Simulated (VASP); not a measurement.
The system is LaBi.

```
Bi La
1.0
     4.64216    0.00000    0.00000
     2.32108    4.02023    0.00000
     2.32108    1.34008    3.79030
Bi La
1 1
Cartesian
  4.6422 2.6802 1.8952
  0.0000 0.0000 0.0000
```

* Program: VASP 6.6.1
* Task: relaxation of cell and atoms
* Functional: vdW-DF2
* Potentials or basis: VASP PAW PBE potentials, release 64 (Bi_d, La)
* Cutoff: 600 eV
* k mesh: 7 × 7 × 7
* Occupations: methfessel-paxton, width 0.2 eV
* Spin: no spin polarisation

At the start: pressure 6.9 GPa; volume 35.37 Å³/atom.

How do energy, volume and symmetry change on relaxing?

Over 3 steps the energy falls by 90.5 meV/atom and the volume is 40.10 Å³/atom (+13.4 %); space group Fm-3m (No. 225, to 0.05 Å).

Step by step:
```tsv
step	energy change (eV)	largest force (eV/Å)	pressure (GPa)	volume (Å³)
1	0.0000	0.0000	6.88	70.74
2	-0.1075	0.0000	-3.00	87.45
3	-0.1810	0.0000	-0.03	80.21
```

Final structure:
```xyz
2
Lattice="4.8408 0.0000 0.0000 2.4204 4.1922 0.0000 2.4204 1.3974 3.9525" Properties=species:S:1:pos:R:3 pbc="T T T"
Bi    4.8408    2.7948    1.9762
La    0.0000    0.0000    0.0000
```

Caveat: the PAW data sets were made with another functional, which shifts forces and pressure a little; the volume moved by +13 % from the deposited cell, more than functionals usually miss.

The vdW-DF2 cell relaxation behind this (2 atoms in its input) took 6.3 min on one MPI rank of Intel Xeon Platinum 8488C (Sapphire Rapids). The host was shared with other jobs.
